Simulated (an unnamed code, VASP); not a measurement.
# GaP: VASP beside the unnamed code

One calculation is typed for both programs; each brings its own data sets and cutoff. How far apart do they land?

Program: the unnamed code. Level of theory: plane waves, with VASP 6.6.1 beside it; zone-centre phonons at LDA. Results are calculated unless marked as measured.

### 1. The structure

The structure is hexagonal, space group P6_3mc (No. 186). Conventional cell: a = 3.799 Å, b = 3.799 Å, c = 6.266 Å, α = 90.00°, β = 90.00°, γ = 120.00°. Nearest to Ga lie 4 P at 2.33 to 2.34 Å. Nearest to P lie 4 Ga at 2.33 to 2.34 Å. Farther neighbours are not listed.

As a file:

```cif
data_structure
_symmetry_space_group_name_H-M 'P 1'
_symmetry_Int_Tables_number 1
_cell_length_a 3.7991
_cell_length_b 3.7991
_cell_length_c 6.2665
_cell_angle_alpha 90.000
_cell_angle_beta 90.000
_cell_angle_gamma 120.000
_cell_volume 78.33
loop_
_atom_site_label
_atom_site_type_symbol
_atom_site_fract_x
_atom_site_fract_y
_atom_site_fract_z
_atom_site_occupancy
Ga1 Ga 0.33333 0.66667 0.00011 1
Ga2 Ga 0.66667 0.33333 0.50011 1
P3 P 0.33333 0.66667 0.37389 1
P4 P 0.66667 0.33333 0.87389 1
```

### 2. The unnamed code: zone-centre phonons, LDA

The unnamed code runs on its default PAW (the set named soft_2) files.

Second derivatives magnify differences that forces hide, and they need a tight electronic threshold.

input.yaml reads:

```yaml
crystal:
  lattice:
    - [3.799078879, 0.0, 0.0]
    - [-1.8995394395, 3.2900988203, 0.0]
    - [0.0, 0.0, 6.2664566905]
  atoms:
    - { symbol: Ga, position: [0.3333333333, 0.6666666667, 0.0001122826] }
    - { symbol: Ga, position: [0.6666666667, 0.3333333333, 0.5001122826] }
    - { symbol: P, position: [0.3333333333, 0.6666666667, 0.3738877174] }
    - { symbol: P, position: [0.6666666667, 0.3333333333, 0.8738877174] }
hamiltonian:
  xc: lda
  pseudopotentials: { kind: paw }
kpoints:
  mp_grid: { grid: [10, 10, 6] }
scf:
  occupations: { method: fixed }
phonons:
  method: dfpt
  qpoints: [[0, 0, 0]]
  dielectric: true
  rigid_motions: translations
```

On the command line:

```bash
$ dft run input.yaml --threads 4 --pin off --max-ram 9216MiB --backend cpu --events-out ev --progress --plain --runs-dir out
```

Numbers of over 12 decimals in the logs are rounded to 6 here.

What it wrote:

```text
Engine: dft, x86_64-unknown-linux-gnu
Pseudopotentials: kind: paw
Pseudopotential: Ga, paw, valence charge 13, recommended cutoff 420 eV (normal), Ga.paw
Pseudopotential: P, paw, valence charge 5, recommended cutoff 420 eV (normal), P.paw
Functional definition: SPW92
  exchange = slater_x
  correlation = pw_c
Crystal: 4 atoms, lattice volume = 78.327 Å³
Basis set: ecut = 420 eV, 1521 PW (Γ), exchange–correlation on 54×54×96 points (8 copies of the dense FFT grid, shifted against one another)
Bands: 22, of which v1, the nominal top of the filled ones, is band 18 counted from 1 (17 counted from 0)
Symmetry: 12 space group operations
k-points: 172 of 600 (irreducible under 2 space group operations, time reversal used)
Non-local potential: Ga, projectors of the file, l = 0: 2, l = 1: 2, l = 2: 3, l = 3: 1
Non-local potential: P, projectors of the file, l = 0: 2, l = 1: 2, l = 2: 2
PAW form: soft (Blöchl's): semilocal exchange-correlation on the pseudo side does not see the compensation charge
PAW frozen core: Ga, regenerated for the run's functional, and the local potential with it (the file was generated under x = pbe(κ = 0.804, μ = 0.219515), c = pbe(β = 0.066725))
PAW frozen core: P, regenerated for the run's functional, and the local potential with it (the file was generated under x = pbe(κ = 0.804, μ = 0.219515), c = pbe(β = 0.066725))
PAW one-centre angular grid: Ga, 590 points (default); XC on 64 Gauss nodes
PAW one-centre angular grid: P, 110 points (default); XC on 64 Gauss nodes
Initial density: superposition of atomic densities (neutral atoms: chi_scale 0, normalization atom), corrected by the library's trained network
Initial wavefunctions: pseudopotential atomic-orbital guess
Functional: x = slater, c = lda
SCF iter   1: F=—  HF=-8867.513443 eV  |F-HF|=—  |Δ(HF+E_count)|=         —  Δρ=6.48e-3  dr2=3.12e-2  ethr=1.77e-3  ⟨swp⟩=5.2  Hψ=15946  notcnv=0  defer=336
preconditioner: auto → Resta (q_TF=auto, 2.397 Å⁻¹)  ε∞=4.2  [insulator: Δε(μ)=1.238 eV  Ē_g=14.020 eV  n_scr=22 (ndim 8)  ℏωp=25.2 eV  f_vac=0.019  ε∞_Penn≈4.2]
SCF iter   2: F=—  HF=-8867.502534 eV  |F-HF|=—  |Δ(HF+E_count)|=   1.09e-2  Δρ=3.26e-3  dr2=6.30e-3  ethr=8.68e-5  ⟨swp⟩=2.1  Hψ=6312  notcnv=0  defer=344
SCF iter   3: F=—  HF=-8867.500888 eV  |F-HF|=—  |Δ(HF+E_count)|=   1.65e-3  Δρ=5.73e-4  dr2=2.28e-4  ethr=1.75e-5  ⟨swp⟩=3.9  Hψ=7565  notcnv=0  defer=343
SCF iter   4: F=—  HF=-8867.500847 eV  |F-HF|=—  |Δ(HF+E_count)|=   4.02e-5  Δρ=3.05e-4  dr2=5.24e-5  ethr=6.34e-7  ⟨swp⟩=2.0  Hψ=7233  notcnv=0  defer=341
SCF iter   5: F=—  HF=-8867.500801 eV  |F-HF|=—  |Δ(HF+E_count)|=   4.65e-5  Δρ=7.18e-5  dr2=5.19e-6  ethr=1.45e-7  ⟨swp⟩=2.0  Hψ=6877  notcnv=0  defer=312
SCF iter   6: F=—  HF=-8867.500802 eV  |F-HF|=—  |Δ(HF+E_count)|=   8.52e-7  Δρ=1.84e-5  dr2=2.22e-7  ethr=1.44e-8  ⟨swp⟩=3.0  Hψ=5728  notcnv=0  defer=300
SCF iter   7: F=—  HF=-8867.500802 eV  |F-HF|=—  |Δ(HF+E_count)|=   1.07e-7  Δρ=2.88e-6  dr2=6.42e-9  ethr=6.18e-10  ⟨swp⟩=2.0  Hψ=6614  notcnv=0  defer=313
SCF iter   8: F=—  HF=-8867.500802 eV  |F-HF|=—  |Δ(HF+E_count)|=  5.17e-10  Δρ=7.49e-7  dr2=3.25e-10  ethr=1.78e-11  ⟨swp⟩=2.0  Hψ=6880  notcnv=0  defer=312
SCF iter   9: F=-8867.500802 eV  HF=-8867.500802 eV  |F-HF|=0.00e0  |Δ(HF+E_count)|=  1.02e-10  Δρ=7.11e-8  dr2=5.52e-12  ethr=1.00e-12  ⟨swp⟩=11.5  Hψ=26385  notcnv=0
SCF 1 converged in 9 iterations: F = -8867.500802 eV  dr2 = 5.52e-12
  greatest PAW one-centre occupation: 0.994 electrons in one spin orbital (limit 2), on the Ga atom at site 1 (counted from 0), in its partial waves of l = 2
NSCF: frozen V_eff on 2 k-points
DFPT response loops at Γ: preconditioner auto → Resta (q_TF=auto, 2.397 Å⁻¹)  ε∞=6.8 (no band partly filled); β = 1.00, the filter's whole step (`scf.mixing.beta` (0.50) is not read by the response loops at its default; to damp them type it under 1.00, their step now; it binds the ground state too); Broyden in place of MSR1
── the response to a field inside a basis, on 14×14×8 k-points: an SCF that follows is theirs, and a resumed run solves both again ──
Bands: 19, of which v1, the nominal top of the filled ones, is band 18 counted from 1 (17 counted from 0)
k-points: 224 of 1568 (irreducible under 4 space group operations, time reversal used)
Initial density: handed on by an earlier stage of this run
Initial wavefunctions: pseudopotential atomic-orbital guess (no wavefunctions were taken with the density)
Eigensolver: Dense (224 Hₖ)
SCF iter   1: F=—  HF=-8867.495674 eV  |F-HF|=—  |Δ(HF+E_count)|=         —  Δρ=1.50e-4  dr2=6.38e-6  ethr=1.00e-1
preconditioner: auto → Resta (q_TF=auto, 2.397 Å⁻¹)  ε∞=4.9  [insulator: Δε(μ)=1.375 eV  Ē_g=12.806 eV  n_scr=22 (ndim 8)  ℏωp=25.2 eV  f_vac=0.015  ε∞_Penn≈4.9]
SCF iter   2: F=—  HF=-8867.495674 eV  |F-HF|=—  |Δ(HF+E_count)|=   4.93e-7  Δρ=1.21e-4  dr2=5.11e-6  ethr=1.77e-8
SCF iter   3: F=—  HF=-8867.495674 eV  |F-HF|=—  |Δ(HF+E_count)|=   1.12e-7  Δρ=1.61e-5  dr2=8.34e-8  ethr=1.42e-8
SCF iter   4: F=-8867.495673 eV  HF=-8867.495673 eV  |F-HF|=2.16e-8  |Δ(HF+E_count)|=   7.15e-7  Δρ=4.13e-6  dr2=6.45e-9  ethr=2.32e-10
SCF 1 converged in 4 iterations: F = -8867.495673 eV  dr2 = 6.45e-9
DFPT response loops at Γ: preconditioner auto → Resta (q_TF=auto, 2.397 Å⁻¹)  ε∞=6.6 (no band partly filled); β = 1.00, the filter's whole step (`scf.mixing.beta` (0.50) is not read by the response loops at its default; to damp them type it under 1.00, their step now; it binds the ground state too); Broyden in place of MSR1
WARN: field response: ε∞ stands inside a basis, on 14×14×8 points; the force constants stand on the 10×10×6 k-mesh, whose period is 10.44 times the interband length at k = (0.0000, 0.0000, 0.0000), direct gap 1.287 eV, under 14: take them and everything formed from them as unconverged, and compare with a denser kpoints.mp_grid
SCF converged after 9 iterations
Free energy (F): -8867.500802 eV
Harris-Foulkes:  -8867.500802 eV  (|F-HF|=0.00e0)
Internal energy: -8867.500802 eV  (E = F + TS)
E sigma→0 (E₀):  -8867.500802 eV
Fermi energy:    7.371531 eV
--- Per-component energies (eV) ---
  E_band       = -116.747580
  E_kinetic    = 375.426126
  E_local      = -4372.300310  (includes V_loc(G=0)·N_el)
  E_nonlocal   = 924.155014
  E_hartree    = 2020.350828
  E_xc         = -261.313880
  E_vxc        = -240.691557  (∫ρ·V_xc dr)
  E_paw        = -4905.657206  (= ΣΔE_a)
  E_vpaw       = -844.038249  (= ΣTr[D̂ρ^β])
  E_aug_tail   = -0.000249  (compensation charges beyond the density's cutoff)
  E_ewald      = -2651.852788
  E_core_change = 3.691663  (= ΣΔE_core)
  E_smearing   = -0.000000  (= −TS)
  E_closure    = -0.000000  (closes the sum)
  Σ components = -8867.500802   (vs F -8867.500802, Δ=0.00e0)
--- Band table (eV; the first three rows and the last of 172) ---
  k-point 0: bands = [... 14 lower, 6.0604, 7.1693, 7.3715, 7.3715, 8.6587, 9.2616, 10.8940, 10.8940]
  k-point 1: bands = [... 14 lower, 6.1294, 6.2436, 7.2551, 7.2551, 8.7500, 9.9369, 10.9948, 10.9948]
  k-point 2: bands = [... 14 lower, 6.3278, 6.3278, 6.9672, 6.9672, 9.0205, 9.9533, 11.2750, 11.2750]
  k-point 171: bands = [... 14 lower, 3.1465, 3.6469, 4.7972, 5.2704, 10.1479, 10.7856, 11.2753, 12.4360]
--- Phonons (Γ-DFPT): 4 representative perturbations + reference, on 172 of 600 k-points (Σ response iterations 13) ---
  k mesh reduced under 2 symmetry operations, with k and −k counted as one. Each operation leaves every solved perturbation unchanged. A smaller set is not considered because the run solves the response to a homogeneous field
  ASR residual: 2.901e-5 → 0.000e0 eV/Å²; symmetrization residual: 5.151e-5 eV/Å²
  ASR residual per site (eV/Å²): 2.52e-5 2.52e-5 2.90e-5 2.90e-5
  Γ frequencies (cm⁻¹): 0.00 0.00 0.00 75.71 75.71 232.40 356.58 356.58 362.31 365.52 365.52 373.97
  ε∞ (high-frequency dielectric tensor):
       10.266569     0.000000     0.000000
       -0.000000    10.266569    -0.000000
        0.000000    -0.000000    10.712726
  ε⁰ (static dielectric tensor: ions relaxed, cell fixed):
       11.899784    -0.000000    -0.000000
       -0.000000    11.899784    -0.000000
       -0.000000    -0.000000    12.678056
  ε⁰ − ε∞ (ionic part):
        1.633215    -0.000000    -0.000000
       -0.000000     1.633215    -0.000000
       -0.000000    -0.000000     1.965331
  softest optical mode at Γ: 75.71 cm⁻¹; the repairs (sum rule, projections) moved no ω² at Γ by more than (2.38 cm⁻¹)²
  Born effective charges Z* (e; rows j = field, columns β = displacement):
    site 0:
         1.92991    0.00000    0.00000
        -0.00000    1.92991   -0.00000
         0.00000   -0.00000    2.09850
    site 1:
         1.92991    0.00000   -0.00000
         0.00000    1.92991    0.00000
        -0.00000    0.00000    2.09850
    site 2:
        -1.92991   -0.00000   -0.00000
        -0.00000   -1.92991   -0.00000
        -0.00000    0.00000   -2.09850
    site 3:
        -1.92991    0.00000    0.00000
         0.00000   -1.92991    0.00000
         0.00000   -0.00000   -2.09850
  Z* charge neutrality: 1.768e-3 e pre-enforcement
  solved inside a basis spanned on kpoints, on 14×14×8 k-points, its susceptibility summed on 18×18×10: ε∞ is read to err by 3.5e-2, Z* by 1.4e-2 e (field_mesh: kpoints solves on kpoints); Z* is corrected for what the basis lacks
  optical modes at Γ without the LO–TO term, one row a degenerate level:
      ω (cm⁻¹)  modes    IR ((D/Å)²/amu)
         75.71      2             0.0000
        232.40      1             0.0000
        356.58      2             0.0000
[...]
optical modes at Γ + LO–TO along q̂ = [1.0000, 0.0000, 0.0000]:
      ω (cm⁻¹)  modes    IR ((D/Å)²/amu)
[...]
optical modes at Γ + LO–TO along q̂ = [0.0000, 1.0000, 0.0000]:
      ω (cm⁻¹)  modes    IR ((D/Å)²/amu)
[...]
373.97      1             0.0000
        393.52      1             8.0133
  optical modes at Γ + LO–TO along q̂ = [0.0000, 0.0000, 1.0000]:
      ω (cm⁻¹)  modes    IR ((D/Å)²/amu)
         75.71      2             0.0000
        232.40      1             0.0000
        356.58      2             0.0000
        365.52      2            16.0267
        373.97      1             0.0000
        394.15      1             9.4745
--- Phonons (arbitrary-q DFPT): 1 explicit q-point ---
  q = [0, 0, 0] (of the zone-centre solve; hermiticity 3.95e-6, symmetrization 2.26e-6): 0.00 0.00 0.00 75.71 75.71 232.40 356.58 356.58 362.31 365.52 365.52 373.97
  sum rule: each row above includes the acoustic sum rule's correction from the zone centre's row sums; it moved no ω² by more than (0.50 cm⁻¹)²
```

It took 2 min on 4 threads of AMD EPYC 7R43, shared host; peak memory 1.6 GiB; 7.6 min of CPU time.

Reading the cycles: dr2 is the Hartree energy of the density residual (eV), the measure of convergence; HF is the Harris–Foulkes estimate of the energy, which meets the free energy F at convergence.

[end of part 1 of 3]

[Lines on the potential files, build, host, timing and source positions are cut from VASP's logs without a mark.]

[Logs are printed without paths, hosts, clocks, repeated set-up lines and the standing remarks that a program may print on its own settings, such as how far it seeks lower states.]

[Hosts, paths, dates, database ids (printed as entryN), source tags and the programs' standing remarks are cut or masked in the printed files.]
